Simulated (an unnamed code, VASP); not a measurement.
## InPd in two plane-wave programs

Aim: how closely do two programs agree when they are given the same cell, functional and k mesh? The cell is taken from a series of runs on this material, whose earlier steps may have relaxed, scaled, displaced or heated it; both programs get it as it stands.

Program: the unnamed code. Level of theory: plane waves, with VASP 6.6.1 beside it; PBEsol. Results are calculated unless marked as measured.

## Step 1: The starting structure

It takes space group Pm-3m (No. 221, cubic). The conventional cell has a = 3.247 Å, b = 3.247 Å, c = 3.247 Å, α = 90.00°, β = 90.00°, γ = 90.00°. In has 8 Pd at 2.81 Å nearest. Pd has 8 In at 2.81 Å nearest. Farther neighbours are not listed.

Structure file:

```cif
data_structure
_symmetry_space_group_name_H-M 'Pm-3m'
_symmetry_Int_Tables_number 221
_cell_length_a 3.2468
_cell_length_b 3.2468
_cell_length_c 3.2468
_cell_angle_alpha 90.000
_cell_angle_beta 90.000
_cell_angle_gamma 90.000
_cell_volume 34.23
loop_
_atom_site_label
_atom_site_type_symbol
_atom_site_symmetry_multiplicity
_atom_site_Wyckoff_symbol
_atom_site_fract_x
_atom_site_fract_y
_atom_site_fract_z
_atom_site_occupancy
In1 In 1 a 0.00000 0.00000 0.00000 1
Pd1 Pd 1 b 0.50000 0.50000 0.50000 1
```

## Step 2: unnamed code: zone-centre phonons, PBEsol

The unnamed code runs on its PAW soft_1 files.

Second derivatives magnify differences that forces hide, and they need a tight electronic threshold.

Input file input.yaml:

```yaml
crystal:
  lattice:
    - [3.2468110582, 0.0, 0.0]
    - [0.0, 3.2468110582, 0.0]
    - [0.0, 0.0, 3.2468110582]
  atoms:
    - { symbol: In, position: [0.0, 0.0, 0.0] }
    - { symbol: Pd, position: [0.5, 0.5, 0.5] }
kpoints:
  mp_grid: { grid: [16, 16, 16] }
hamiltonian:
  xc: pbesol
  pseudopotentials: { kind: paw, paw: { folder: soft_1 }, xc_functional: pbe }
scf:
  occupations: { method: methfessel_paxton, width: 0.2 }
output:
  eigenvalues: true
phonons:
  method: dfpt
```

Command:

```sh
$ dft run input.yaml --threads 4 --pin off --max-ram 10240MiB --backend cpu --events-out ev --progress --plain --runs-dir out
```

Numbers of over 12 decimals in the logs are rounded to 6 here.

Log:

```text
Engine: dft, aarch64-unknown-linux-gnu
Pseudopotentials: kind: paw
Pseudopotential: In, paw, valence charge 13, recommended cutoff 420 eV (normal), soft_1/In.paw
Pseudopotential: Pd, paw, valence charge 18, recommended cutoff 420 eV (normal), soft_1/Pd.paw
Functional definition: PBEsol
  exchange = pbesol_x
  correlation = pbesol_c
Crystal: 2 atoms, lattice volume = 34.227 Å³
Basis set: ecut = 420 eV, 691 PW (Γ), exchange–correlation on 48×48×48 points (8 copies of the dense FFT grid, shifted against one another)
Bands: 20, of which v1, the nominal top of the filled ones, is band 16 counted from 1 (15 counted from 0)
Symmetry: 48 space group operations
k-points: 405 of 4096 (irreducible under 8 space group operations, time reversal used)
Non-local potential: In, projectors of the file, l = 0: 2, l = 1: 2, l = 2: 2, l = 3: 1
Non-local potential: Pd, projectors of the file, l = 0: 2, l = 1: 2, l = 2: 2, l = 3: 1
PAW form: soft (Blöchl's): semilocal exchange-correlation on the pseudo side does not see the compensation charge
PAW frozen core: In, regenerated for the run's functional, and the local potential with it (the file was generated under x = pbe(κ = 0.804, μ = 0.219515), c = pbe(β = 0.066725))
PAW frozen core: Pd, regenerated for the run's functional, and the local potential with it (the file was generated under x = pbe(κ = 0.804, μ = 0.219515), c = pbe(β = 0.066725))
PAW one-centre angular grid: In, 590 points (default); XC on 64 Gauss nodes
PAW one-centre angular grid: Pd, 590 points (default); XC on 64 Gauss nodes
Initial density: superposition of atomic densities (chi_scale 0.1, normalization cell, long waves kept (reshape's long-wave potential 0.00 eV rms))
Initial wavefunctions: pseudopotential atomic-orbital guess
Functional: x = pbesol(κ = 0.804, μ = 0.123457), c = pbesol(β = 0.046)
SCF iter   1: F=—  HF=-12436.895771 eV  |F-HF|=—  |Δ(HF+E_count)|=         —  Δρ=2.06e-1  dr2=2.02e1  ethr=3.10e-3  ⟨swp⟩=5.0  Hψ=36187  notcnv=0
preconditioner: auto → none  [metal: Δε(μ)=0.007 eV  Ē_g=14.592 eV  σ=0.200 eV  W_gap=0.03  n_scr=6 (ndim 8)  ℏωp=30.4 eV  f_vac=0.000  D(μ)=1.90/eV (n_scr^D=18)  sad-step TF]
SCF iter   2: F=—  HF=-12435.012002 eV  |F-HF|=—  |Δ(HF+E_count)|=    1.88e0  S|Δr|=    0.00e0  Δρ=1.34e-1  dr2=9.31e0  ethr=3.10e-3  ⟨swp⟩=2.0  Hψ=14778  notcnv=0  defer=39
SCF iter   3: F=—  HF=-12433.273837 eV  |F-HF|=—  |Δ(HF+E_count)|=    1.74e0  S|Δr|=    0.00e0  Δρ=2.06e-2  dr2=2.15e-1  ethr=3.10e-3  ⟨swp⟩=3.1  Hψ=14126  notcnv=0  defer=39
SCF iter   4: F=—  HF=-12433.239284 eV  |F-HF|=—  |Δ(HF+E_count)|=   3.46e-2  S|Δr|=    0.00e0  Δρ=3.34e-3  dr2=3.29e-3  ethr=6.92e-4  ⟨swp⟩=1.7  Hψ=11975  notcnv=0  defer=43
SCF iter   5: F=—  HF=-12433.238117 eV  |F-HF|=—  |Δ(HF+E_count)|=   1.17e-3  S|Δr|=    0.00e0  Δρ=1.53e-3  dr2=9.05e-4  ethr=1.06e-5  ⟨swp⟩=2.0  Hψ=12570  notcnv=0  defer=43
SCF iter   6: F=—  HF=-12433.237842 eV  |F-HF|=—  |Δ(HF+E_count)|=   2.74e-4  S|Δr|=    0.00e0  Δρ=1.80e-4  dr2=2.02e-5  ethr=2.92e-6  ⟨swp⟩=2.0  Hψ=10490  notcnv=0  defer=43
SCF iter   7: F=—  HF=-12433.237840 eV  |F-HF|=—  |Δ(HF+E_count)|=   2.50e-6  S|Δr|=    0.00e0  Δρ=5.77e-5  dr2=1.99e-6  ethr=6.51e-8  ⟨swp⟩=2.0  Hψ=10518  notcnv=0  defer=43
SCF iter   8: F=—  HF=-12433.237838 eV  |F-HF|=—  |Δ(HF+E_count)|=   1.86e-6  S|Δr|=    0.00e0  Δρ=1.62e-5  dr2=1.56e-7  ethr=6.42e-9  ⟨swp⟩=1.2  Hψ=8187  notcnv=0  defer=43
SCF iter   9: F=—  HF=-12433.237838 eV  |F-HF|=—  |Δ(HF+E_count)|=   3.11e-8  S|Δr|=    0.00e0  Δρ=1.77e-6  dr2=1.95e-9  ethr=5.03e-10  ⟨swp⟩=2.0  Hψ=9500  notcnv=0  defer=43
SCF iter  10: F=-12433.237838 eV  HF=-12433.237838 eV  |F-HF|=1.82e-12  |Δ(HF+E_count)|=  2.42e-10  S|Δr|=    0.00e0  Δρ=8.27e-8  dr2=1.90e-12  ethr=1.00e-12  ⟨swp⟩=5.3  Hψ=39696  notcnv=0
the search or the solves at the SCF's close seem to have found levels that the self-consistency loop had missed (the run counts 1). By its estimate they hold under 1e-12 electrons; where the run keeps them, the occupations were computed again with them
SCF 1 converged in 10 iterations: F = -12433.237838 eV  dr2 = 1.90e-12
  greatest PAW one-centre occupation: 0.999 electrons in one spin orbital (limit 2), on the Pd atom at site 1 (counted from 0), in its partial waves of l = 0
DFPT response loops at Γ: preconditioner auto → Kerker (q_TF=auto, 2.684 Å⁻¹) (partly filled bands, converged f_vac=0.000); β = 1.00, the filter's whole step (`scf.mixing.beta` (0.50) is not read by the response loops under this deck's `scf.mixing.preconditioner`; to damp them name `kerker` or `kerker_dos`, under which they read `scf.mixing.beta`, and type it under 1.00, their step now; both keys bind the ground state too); Broyden in place of MSR1
SCF converged after 10 iterations
Stability not checked: this state was not tested for a lower state beside it, because cold or Methfessel-Paxton smearing, or corrected tetrahedra, fill the levels in a way that the test cannot read (fill_not_monotonic; see scf.lower_state_search)
Free energy (F): -12433.237838 eV
Harris-Foulkes:  -12433.237838 eV  (|F-HF|=1.82e-12)
Internal energy: -12433.238087 eV  (E = F + TS)
E sigma→0 (E₀):  -12433.237900 eV
Entropy (-TS):   0.000249 eV (0.125 meV/atom)
Fermi energy:    17.094558 eV
--- Per-component energies (eV) ---
  E_band       = -135.791130
  E_kinetic    = 671.552000
  E_local      = -2878.495686  (includes V_loc(G=0)·N_el)
  E_nonlocal   = 701.789292
  E_hartree    = 1171.328381
  E_xc         = -280.530188
  E_vxc        = -266.063816  (∫ρ·V_xc dr)
  E_paw        = -7885.357424  (= ΣΔE_a)
  E_vpaw       = -707.230135  (= ΣTr[D̂ρ^β])
  E_aug_tail   = 0.000370  (compensation charges beyond the density's cutoff)
  E_ewald      = -3934.063261
  E_core_change = 0.538429  (= ΣΔE_core)
  E_smearing   = 0.000249  (= −TS)
  E_closure    = 0.000000  (closes the sum)
  Σ components = -12433.237838   (vs F -12433.237838, Δ=0.00e0)
--- Band table (eV; the first three rows and the last of 405) ---
  k-point 0: bands = [... 12 lower, 14.7332, 14.7332, 14.7332, 21.2658, 21.2658, 21.2658, 26.7363, 27.7944]
  k-point 1: bands = [... 12 lower, 14.6825, 14.6825, 14.7300, 20.8065, 21.3959, 21.3959, 26.9586, 27.7682]
  k-point 2: bands = [... 12 lower, 14.5453, 14.5453, 14.7209, 19.7703, 21.7712, 21.7712, 27.1359, 27.6920]
  k-point 404: bands = [... 12 lower, 15.3757, 15.3757, 17.0271, 20.8456, 20.8456, 20.8456, 21.5355, 21.5355]
--- Phonons (Γ-DFPT): 2 representative perturbations + reference, on 405 of 4096 k-points (Σ response iterations 7) ---
  k mesh reduced under 8 symmetry operations, with k and −k counted as one. Each operation leaves every solved perturbation unchanged. A smaller set is not used because it would not reduce the number of displacements times k-points to solve
  ASR residual: 4.227e-5 → 0.000e0 eV/Å²; symmetrization residual: 1.334e-5 eV/Å²
  ASR residual per site (eV/Å²): 3.92e-5 4.23e-5
  Γ frequencies (cm⁻¹): 0.00 0.00 0.00 144.85 144.85 144.85
  non-analytic LO–TO correction: not included (Born effective charges unavailable; polar crystals: no LO–TO splitting at Γ)
```

Elapsed: 21 s, on 4 threads of Arm Neoverse V1, shared host; peak memory 1 GiB.

## Step 3: VASP: zone-centre phonons, PBEsol

The same cell, functional, mesh and smearing now go to VASP, with its own data sets.

Lines of VASP's logs that name or quote its potential files are left out.

Input file INCAR:

```
SYSTEM = InPd
PREC = Accurate
ENCUT = 500
EDIFF = 1E-08
NELM = 120
ISMEAR = 1
SIGMA = 0.2
LREAL = .FALSE.
ALGO = Normal
GGA = PS
NBANDS = 17
LASPH = .TRUE.
LORBIT = 11
LWAVE = .FALSE.
LCHARG = .FALSE.
ISIF = 2
IBRION = 8
GGA_COMPAT = .FALSE.
KPAR = 2
```

Input file POSCAR:

```
InPd
1.0
    3.2468110582      0.0000000000      0.0000000000
    0.0000000000      3.2468110582      0.0000000000
    0.0000000000      0.0000000000      3.2468110582
In Pd
1 1
Direct
    0.0000000000      0.0000000000      0.0000000000
    0.5000000000      0.5000000000      0.5000000000
```

Input file KPOINTS:

```
Automatic mesh
0
Gamma
16 16 16
0 0 0
```

The projector-augmented-wave data sets are In_d and Pd (PBE family, release 64).

Command:

```sh
$ mpirun -np 2 vasp_std
```

Log:

```text
[banner, memory and clock lines left out]
running    2 mpi-ranks, on    1 nodes
 distrk:  each k-point on    1 cores,    2 groups
 distr:  one band on    1 cores,    1 groups

 POSCAR found type information on POSCAR InPd
 POSCAR found :  2 types and       2 ions
|                                                                             |
|               ----> ADVICE to this user running VASP <----                  |
|                                                                             |
|     You enforced a specific xc type in the INCAR file but a different       |
|     [... a line on the potential file left out ...]
|     I HOPE YOU KNOW WHAT YOU ARE DOING!                                     |
|                                                                             |

 LDA part: xc-table for (Slater+PW92), standard interpolation
 POSCAR, INCAR and KPOINTS ok, starting setup
 FFT: planning ... GRIDC
 FFT: planning ... GRID_SOFT
 FFT: planning ... GRID
 WAVECAR not read
 entering main loop
       N       E                     dE             d eps       ncg     rms          rms(c)
DAV:   1     0.159453656359E+03    0.15945E+03   -0.11007E+04  5699   0.173E+03
DAV:   2    -0.232865378190E+01   -0.16178E+03   -0.15624E+03  5743   0.369E+02
DAV:   3    -0.101363110954E+02   -0.78077E+01   -0.77441E+01  6587   0.882E+01
DAV:   4    -0.102994426208E+02   -0.16313E+00   -0.16305E+00  7129   0.114E+01
DAV:   5    -0.103061673763E+02   -0.67248E-02   -0.67245E-02  7796   0.215E+00    0.718E+00
DAV:   6    -0.100590419545E+02    0.24713E+00   -0.72454E-01  6090   0.108E+01    0.317E+00
DAV:   7    -0.100146662917E+02    0.44376E-01   -0.83540E-02  7308   0.546E+00    0.170E+00
DAV:   8    -0.100033265114E+02    0.11340E-01   -0.26368E-02  6976   0.167E+00    0.427E-01
DAV:   9    -0.100021991597E+02    0.11274E-02   -0.21205E-03  7233   0.777E-01    0.795E-02
DAV:  10    -0.100021805169E+02    0.18643E-04   -0.45955E-05  8021   0.974E-02    0.244E-02
DAV:  11    -0.100021798543E+02    0.66262E-06   -0.35316E-06  6073   0.184E-02    0.575E-03
DAV:  12    -0.100021801479E+02   -0.29358E-06   -0.45591E-07  7394   0.633E-03    0.114E-03
DAV:  13    -0.100021801396E+02    0.82568E-08   -0.12358E-08  4334   0.125E-03
   1 F= -.10002180E+02 E0= -.10002263E+02  d E =0.247192E-03
 Linear response reoptimize wavefunctions to high precision
DAV:   1    -0.100021801118E+02    0.27826E-07   -0.33389E-09  4599   0.710E-04
DAV:   2    -0.100021801118E+02   -0.48203E-10   -0.31898E-10  3005   0.171E-04
 Linear response DOF=           2
 Linear response progress:
  Degree of freedom:   1/  2
       N       E                     dE             d eps       ncg     rms          rms(c)
RMM:   1    -0.228101848115E+00   -0.22810E+00   -0.92709E-04 17926   0.543E+00
RMM:   2    -0.231516999570E+00   -0.34152E-02   -0.15775E-02 22701   0.105E+00    0.638E-02
RMM:   3    -0.231523273454E+00   -0.62739E-05   -0.17047E-03 24208   0.324E-01    0.328E-02
RMM:   4    -0.231424797378E+00    0.98476E-04   -0.16070E-04 25950   0.115E-01    0.245E-02
RMM:   5    -0.231389186733E+00    0.35611E-04   -0.27027E-05 26427   0.412E-02    0.646E-03
RMM:   6    -0.231386013645E+00    0.31731E-05   -0.41984E-06 25925   0.169E-02    0.243E-03
RMM:   7    -0.231389108196E+00   -0.30946E-05   -0.95318E-07 26576   0.684E-03    0.100E-03
RMM:   8    -0.231390867045E+00   -0.17588E-05   -0.18704E-07 26134   0.327E-03    0.368E-04
RMM:   9    -0.231391098553E+00   -0.23151E-06   -0.96389E-09 27233   0.147E-03    0.769E-05
RMM:  10    -0.231390584550E+00    0.51400E-06    0.72326E-08 26834   0.726E-04    0.895E-05
RMM:  11    -0.231390577488E+00    0.70621E-08    0.70685E-08 28311   0.400E-04    0.620E-05
 first order change of Fermi-energy  -0.12250E-03
 force on displaced ion       1 direction 1 :  -4.306  -0.000  -0.000
 Linear response progress:
  Degree of freedom:   2/  2
       N       E                     dE             d eps       ncg     rms          rms(c)
RMM:   1    -0.255701534814E+00   -0.25570E+00   -0.23888E-01 25627   0.288E+00
RMM:   2    -0.256228775096E+00   -0.52724E-03   -0.18748E-02 25534   0.832E-01    0.803E-02
RMM:   3    -0.256448947395E+00   -0.22017E-03   -0.15164E-03 25228   0.229E-01    0.479E-02
RMM:   4    -0.256734496443E+00   -0.28555E-03   -0.26254E-04 25586   0.111E-01    0.155E-02
RMM:   5    -0.256783906465E+00   -0.49410E-04   -0.22598E-05 27575   0.372E-02    0.915E-03
RMM:   6    -0.256770712405E+00    0.13194E-04   -0.20391E-06 25111   0.998E-03    0.191E-03
RMM:   7    -0.256765798425E+00    0.49140E-05   -0.36216E-07 26850   0.395E-03    0.151E-03
RMM:   8    -0.256763160127E+00    0.26383E-05   -0.73522E-08 26270   0.140E-03    0.829E-04
RMM:   9    -0.256761394212E+00    0.17659E-05   -0.37248E-08 28348   0.590E-04    0.152E-04
RMM:  10    -0.256762128248E+00   -0.73404E-06   -0.34147E-08 24471   0.365E-04    0.171E-04
RMM:  11    -0.256762062124E+00    0.66125E-07   -0.15517E-08 28937   0.222E-04    0.559E-05
RMM:  12    -0.256762366327E+00   -0.30420E-06   -0.27827E-08 26337   0.167E-04    0.860E-05
RMM:  13    -0.256762439289E+00   -0.72962E-07   -0.10987E-08 28585   0.145E-04    0.273E-05
RMM:  14    -0.256762390787E+00    0.48502E-07   -0.24525E-08 25770   0.133E-04    0.727E-06
RMM:  15    -0.256762377107E+00    0.13680E-07   -0.17752E-08 24288   0.126E-04    0.227E-06
RMM:  16    -0.256762356880E+00    0.20227E-07   -0.21807E-08 23771   0.125E-04    0.731E-07
RMM:  17    -0.256762355876E+00    0.10038E-08   -0.20075E-08 19784   0.124E-04    0.813E-07
 first order change of Fermi-energy   0.96993E-03
 force on displaced ion       2 direction 1 :  -4.325   0.000  -0.000
 Linear response finished
```

Hardware: 2 MPI ranks of AMD EPYC 9R14 (Zen 4), shared host.

(Part 1 of 2 ends here.)

[Lines on the potential files, build, host, timing and source positions are cut from VASP's logs without a mark.]

[Logs are printed without paths, hosts, clocks, repeated set-up lines and the standing remarks that a program may print on its own settings, such as how far it seeks lower states.]

[Hosts, paths, dates, database ids (printed as entryN), source tags and the programs' standing remarks are cut or masked in the printed files.]

[VASP runs that did not converge can be left out without a line of their own.]
